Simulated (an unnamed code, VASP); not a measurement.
# NaCl: VASP beside the unnamed code, part 2 of 2

One calculation is typed for both programs; each brings its own data sets and cutoff. How far apart do they land?  The cell comes out of the VASP series on this material, whose earlier steps may have relaxed, scaled or displaced it; both programs get it as it stands.

VASP 6.6.1 and the unnamed code.

So far. Step 3 (VASP: single point, PBEsol): The run ends at a pressure of -1.40 GPa. Step 5 (VASP: single point, PBEsol, spin-orbit coupling): The run ends at a pressure of -1.40 GPa.

## (6) the unnamed code: single point, PBEsol, spin-orbit coupling

Level of this step: the unnamed code beside VASP: Kohn-Sham DFT, plane waves, PBEsol, spin-orbit coupling (unnamed code).

The same cell, functional, mesh and smearing now go to the unnamed code, which takes its cutoff from its data sets.

The cell comes out of the VASP series on this material, whose earlier steps may have relaxed, scaled or displaced it; both programs get it as it stands.

File input.yaml:

```yaml
crystal:
  lattice:
    - [3.50219, 0.0, 0.0]
    - [0.0, 3.50219, 0.0]
    - [0.0, 0.0, 3.50219]
  atoms:
    - { symbol: Na, position: [0.0, 0.0, 0.0] }
    - { symbol: Cl, position: [0.5, 0.5, 0.5] }
hamiltonian:
  xc: pbesol
  pseudopotentials: { kind: paw_fr }
magnetization:
  noncollinear: true
  spin_orbit: true
kpoints:
  mp_grid: { grid: [8, 8, 8] }
scf:
  occupations: { method: gaussian, width: 0.02 }
  n_extra_bands: 8
output:
  forces: true
  stress: true
  eigenvalues: true
```

Command:

```
> dft run input.yaml --threads 2 --pin off --max-ram 4608MiB --backend cpu --events-out ev --progress --plain --runs-dir out
```

Numbers of over 12 decimals in the logs are rounded to 6 here.

What it wrote:

```text
[...]
non-collinear run that drives no moment, with spin-orbit: no starting moment large enough to seed its density (crystal.atoms[].spin), no starting occupations that ask for one, no magnetisation constraint and no magnetic field, so the semilocal B_xc is pinned to zero
Crystal: 2 atoms, lattice volume = 42.956 Å³
[...]
k-point 0: bands = [... 12 lower, 1.8279, 1.8279, 1.8279, 1.8279, 6.1255, 6.1255, 10.6326, 10.6326, ... 4 higher]
  k-point 1: bands = [... 12 lower, 1.7829, 1.7829, 1.8615, 1.8615, 6.5793, 6.5793, 10.8022, 10.8022, ... 4 higher]
  k-point 2: bands = [... 12 lower, 1.8605, 1.8605, 1.9449, 1.9449, 7.4838, 7.4838, 11.2960, 11.2960, ... 4 higher]
  k-point 34: bands = [... 12 lower, 0.4414, 0.4414, 0.4414, 0.4414, 9.2117, 9.2117, 9.2242, 9.2242, ... 4 higher]
[key lines of the parts left out:]
SCF converged after 7 iterations
Magnetization: |M| = 0.0000 μB,  M = (+0.0000, +0.0000, +0.0000) μB
Free energy (F): -2540.039788 eV
Fermi energy:    4.206215 eV
P = ⅓ Tr σ = -1.2238 GPa (-12.238 kbar)
```

The job ended after 4.2 s (2 threads of Arm Neoverse N1, shared host; peak memory 0.35 GiB).

The run ends at a pressure of -1.22 GPa.

## (7) Side by side

What differs besides the data sets and the points named for the pairs above, as far as they apply: spin-orbit coupling enters by fully relativistic files in the unnamed code and inside the spheres in VASP; the data sets hold 16 valence electrons in the unnamed code (fully relativistic PAW (standard-fr) files) and 14 in VASP. Total energies have different zeros and are not compared.

The two programs side by side:

```tsv
quantity	unnamed code	VASP	difference
pressure (GPa)	-1.22	-1.40	+0.18
gap on the k mesh (eV)	3.839	3.833	+0.005
```

## (8) the unnamed code: band structure, PBEsol

The same path points are solved in both programs, so levels can be compared one by one. The cell compared in this pair holds 42.31 Å³, against 42.96 Å³ for the pair before.

The cell comes out of the VASP series on this material, whose earlier steps may have relaxed, scaled or displaced it; both programs get it as it stands.

File input.yaml:

```yaml
crystal:
  lattice:
    - [3.48467905, 0.0, 0.0]
    - [0.0, 3.48467905, 0.0]
    - [0.0, 0.0, 3.48467905]
  atoms:
    - { symbol: Na, position: [0.0, 0.0, 0.0] }
    - { symbol: Cl, position: [0.5, 0.5, 0.5] }
hamiltonian:
  xc: pbesol
  pseudopotentials: { kind: paw }
kpoints:
  mp_grid: { grid: [8, 8, 8] }
  band_path:
    path:
      - [0.0, 0.0, 0.0]
      - [0.0, 0.1, 0.0]
      - [0.0, 0.2, 0.0]
      - [0.0, 0.3, 0.0]
      - [0.0, 0.43333, 0.0]
      - [0.0, 0.5, 0.0]
      - [0.1, 0.5, 0.0]
      - [0.2, 0.5, 0.0]
      - [0.33333, 0.5, 0.0]
      - [0.43333, 0.5, 0.0]
      - [0.5, 0.5, 0.0]
      - [0.36667, 0.36667, 0.0]
      - [0.26667, 0.26667, 0.0]
      - [0.16667, 0.16667, 0.0]
      - [0.06667, 0.06667, 0.0]
      - [0.03333, 0.03333, 0.03333]
      - [0.13333, 0.13333, 0.13333]
      - [0.23333, 0.23333, 0.23333]
      - [0.33333, 0.33333, 0.33333]
      - [0.46667, 0.46667, 0.46667]
      - [0.46667, 0.5, 0.46667]
      - [0.36667, 0.5, 0.36667]
      - [0.23333, 0.5, 0.23333]
      - [0.13333, 0.5, 0.13333]
      - [0.03333, 0.5, 0.03333]
      - [0.5, 0.5, 0.03333]
      - [0.5, 0.5, 0.16667]
      - [0.5, 0.5, 0.26667]
      - [0.5, 0.5, 0.36667]
      - [0.5, 0.5, 0.5]
    npoints: 1
scf:
  occupations: { method: gaussian, width: 0.02 }
  n_extra_bands: 7
output:
  forces: true
  stress: true
  eigenvalues: true
```

What it wrote:

```text
[...]
Crystal: 2 atoms, lattice volume = 42.314 Å³
Basis set: ecut = 420 eV, 799 PW (Γ), exchange–correlation on 48×48×48 points (8 copies of the dense FFT grid, shifted against one another)
Bands: 15, of which v1, the nominal top of the filled ones, is band 8 counted from 1 (7 counted from 0)
Symmetry: 48 space group operations
[...]
k-points: 35 of 512
[...]
k-point 0: bands = [... 4 lower, -11.0019, 1.9069, 1.9069, 1.9069, 6.3069, 10.7486, 10.7486, 17.9621, ... 3 higher]
  k-point 1: bands = [... 4 lower, -10.9502, 1.3907, 1.9410, 1.9410, 6.7654, 10.9195, 11.1027, 16.5811, ... 3 higher]
  k-point 2: bands = [... 4 lower, -10.8206, 0.4204, 2.0256, 2.0256, 7.6735, 11.4172, 11.6610, 15.2742, ... 3 higher]
  k-point 34: bands = [... 4 lower, -10.0560, 0.4942, 0.4942, 0.4942, 9.3515, 9.3515, 9.3515, 14.2205, ... 3 higher]
[key lines of the parts left out:]
SCF converged after 7 iterations
Free energy (F): -2540.013468 eV
Fermi energy:    4.363262 eV
P = ⅓ Tr σ = -0.8691 GPa (-8.691 kbar)
```

Run time: 1.9 s. Hardware: 2 threads; peak memory 0.26 GiB.

## (9) VASP: band structure, PBEsol

The same cell, functional, mesh and smearing now go to VASP, with its own data sets and cutoff.

File INCAR:

```
SYSTEM = NaCl
PREC = Accurate
ENCUT = 400
EDIFF = 1E-06
NELM = 100
ISMEAR = 0
SIGMA = 0.02
LREAL = .FALSE.
ALGO = Normal
GGA = PS
NBANDS = 19
LORBIT = 11
LWAVE = .FALSE.
LCHARG = .FALSE.
KPAR = 4
ISIF = 2
```

File POSCAR:

```
NaCl
1.0
    3.4846790500      0.0000000000      0.0000000000
    0.0000000000      3.4846790500      0.0000000000
    0.0000000000      0.0000000000      3.4846790500
Na Cl
1 1
Direct
    0.0000000000      0.0000000000      0.0000000000
    0.5000000000      0.5000000000      0.5000000000
```

File KPOINTS:

```
Automatic mesh
0
Gamma
8 8 8
0 0 0
```

File KPOINTS_OPT:

```
Line mode
16
Line-mode
Reciprocal
  0.00000000   0.00000000   0.00000000 GAMMA
  0.00000000   0.50000000   0.00000000 X

  0.00000000   0.50000000   0.00000000 X
  0.50000000   0.50000000   0.00000000 M

  0.50000000   0.50000000   0.00000000 M
  0.00000000   0.00000000   0.00000000 GAMMA

  0.00000000   0.00000000   0.00000000 GAMMA
  0.50000000   0.50000000   0.50000000 R

  0.50000000   0.50000000   0.50000000 R
  0.00000000   0.50000000   0.00000000 X

  0.50000000   0.50000000   0.00000000 M
  0.50000000   0.50000000   0.50000000 R
```

Potentials, in the order of the species: Na_pv and Cl (PBE family, release 64).

Command:

```
> mpirun -np 4 vasp_std
```

What it wrote:

```text
[... set-up lines as in an earlier step ...]
 entering main loop
       N       E                     dE             d eps       ncg     rms          rms(c)
DAV:   1     0.965887397908E+02    0.96589E+02   -0.55001E+03  1382   0.616E+02
DAV:   2    -0.303931800520E+00   -0.96893E+02   -0.88257E+02  1537   0.210E+02
DAV:   3    -0.686103286831E+01   -0.65571E+01   -0.65072E+01  1658   0.530E+01
DAV:   4    -0.693756803891E+01   -0.76535E-01   -0.76485E-01  1638   0.582E+00
[...]
DAV:   9    -0.672697554928E+01    0.29153E-03   -0.46009E-04  1601   0.114E-01    0.202E-01
DAV:  10    -0.672699044256E+01   -0.14893E-04   -0.13587E-04  1642   0.532E-02    0.168E-02
DAV:  11    -0.672698989336E+01    0.54920E-06   -0.40200E-06  1550   0.121E-02
   1 F= -.67269899E+01 E0= -.67269899E+01  d E =-.826531E-56
 Start KPOINTS_OPT (optional k-point list driver)
k-point batch [1-35\96]
       N       E                     dE             ncg
DAV:   1    -0.189462804376E+04   -0.12715E+05     1350
DAV:   2    -0.527246448550E+04   -0.33778E+04     1480
DAV:   3    -0.552091001395E+04   -0.24845E+03     1602
DAV:   4    -0.552406663690E+04   -0.31566E+01     1626
DAV:   5    -0.552410804276E+04   -0.41406E-01     1590
DAV:   6    -0.552410899352E+04   -0.95077E-03     1661
DAV:   7    -0.552410902054E+04   -0.27020E-04     1601
DAV:   8    -0.552410902125E+04   -0.70961E-06     1322
[...]
k-point batch [71-96\96]
       N       E                     dE             ncg
DAV:   1     0.328717767117E+04   -0.13852E+05     1007
DAV:   2     0.772136605093E+03   -0.25150E+04     1173
DAV:   3     0.602016201866E+03   -0.17012E+03     1236
DAV:   4     0.599998544675E+03   -0.20177E+01     1295
DAV:   5     0.599973209200E+03   -0.25335E-01     1212
DAV:   6     0.599972658490E+03   -0.55071E-03     1269
DAV:   7     0.599972643385E+03   -0.15105E-04     1198
DAV:   8     0.599972643000E+03   -0.38490E-06     1068
```

OUTCAR, selected parts (step 9):

```text
  Total       -0.2778682     -0.2778682     -0.2778682     -0.0000000     -0.0000000      0.0000000
  in kB      -10.5211000    -10.5211000    -10.5211000     -0.0000000     -0.0000000      0.0000000
  external PRESSURE =     -10.5211000 kB  Pullay stress =       0.0000000 kB

 POSITION                                       TOTAL-FORCE (eV/Angst)
 -----------------------------------------------------------------------------------
      0.00000      0.00000      0.00000         0.000000      0.000000      0.000000
      1.74234      1.74234      1.74234         0.000000      0.000000      0.000000
 -----------------------------------------------------------------------------------
    total drift:                               -0.000000     -0.000000     -0.000000

  FREE ENERGIE OF THE ION-ELECTRON SYSTEM (eV)
  ---------------------------------------------------
  free  energy   TOTEN  =        -6.7269898934 eV

  energy  without entropy=       -6.7269898934  energy(sigma->0) =       -6.72698989

[... 3 further parts left out ...]
[key lines of the parts left out:]
E-fermi :   0.6952
```

The run ends at a pressure of -1.05 GPa.

## (10) Side by side

The two programs side by side:

```tsv
quantity	unnamed code	VASP	difference
pressure (GPa)	-0.87	-1.05	+0.18
gap over the path points (eV)	3.887	3.882	+0.005
```

Levels at points of the path, from each program's valence-band top (eV; 3 filled, then empty):

```tsv
k (reciprocal lattice)	unnamed code	VASP
0.000 0.000 0.000	-0.51 -0.51 -0.51 3.89 8.33 8.33	-0.51 -0.51 -0.51 3.88 8.39 8.39
0.000 0.100 0.000	-0.86 -0.49 -0.49 4.20 8.44 8.56	-0.86 -0.49 -0.49 4.19 8.50 8.63
0.000 0.200 0.000	-1.61 -0.43 -0.43 4.87 8.76 9.07	-1.61 -0.43 -0.43 4.87 8.83 9.12
0.000 0.300 0.000	-2.35 -0.36 -0.36 5.64 9.27 9.28	-2.36 -0.36 -0.36 5.64 9.29 9.36
0.000 0.433 0.000	-2.98 -0.28 -0.28 6.58 8.76 10.07	-2.99 -0.28 -0.28 6.59 8.76 10.18
0.000 0.500 0.000	-3.06 -0.27 -0.27 6.78 8.59 10.24	-3.07 -0.27 -0.27 6.79 8.59 10.37
0.100 0.500 0.000	-3.01 -0.53 -0.24 7.07 8.25 10.46	-3.01 -0.53 -0.24 7.08 8.25 10.59
0.200 0.500 0.000	-2.85 -1.12 -0.18 7.35 7.74 10.72	-2.85 -1.12 -0.18 7.36 7.75 10.75
0.333 0.500 0.000	-2.56 -1.92 -0.07 6.09 8.77 10.82	-2.56 -1.92 -0.07 6.11 8.80 10.82
0.433 0.500 0.000	-2.40 -2.29 -0.01 5.52 9.47 10.94	-2.40 -2.29 -0.01 5.54 9.53 10.94
```

Among the levels compared (up to four filled and three empty ones at each point), filled levels agree within 5 meV and empty ones within 131 meV.

## (11) What came out

| Quantity | Value |
| --- | --- |
| difference in gap on the k mesh (single point, PBEsol) | 0.0053 eV |
| difference in gap on the k mesh (single point, PBEsol, spin-orbit coupling) | 0.0053 eV |
| difference in gap over the path points (band structure, PBEsol) | 0.0052 eV |

**Reading.** The difference in gap on the k mesh is 0.0053 eV (single point, PBEsol), within the 0.08 eV picked in this series as the mark of a large difference. 2 further runs on this material are not shown. Differences of this kind measure data sets and numerical settings, not the functional's error against experiment.

[Lines on the potential files, build, host, timing and source positions are cut from VASP's logs without a mark.]

[Logs are printed without paths, hosts, clocks, repeated set-up lines and the standing remarks that a program may print on its own settings, such as how far it seeks lower states.]

[Hosts, paths, dates, database ids (printed as entryN), source tags and the programs' standing remarks are cut or masked in the printed files.]
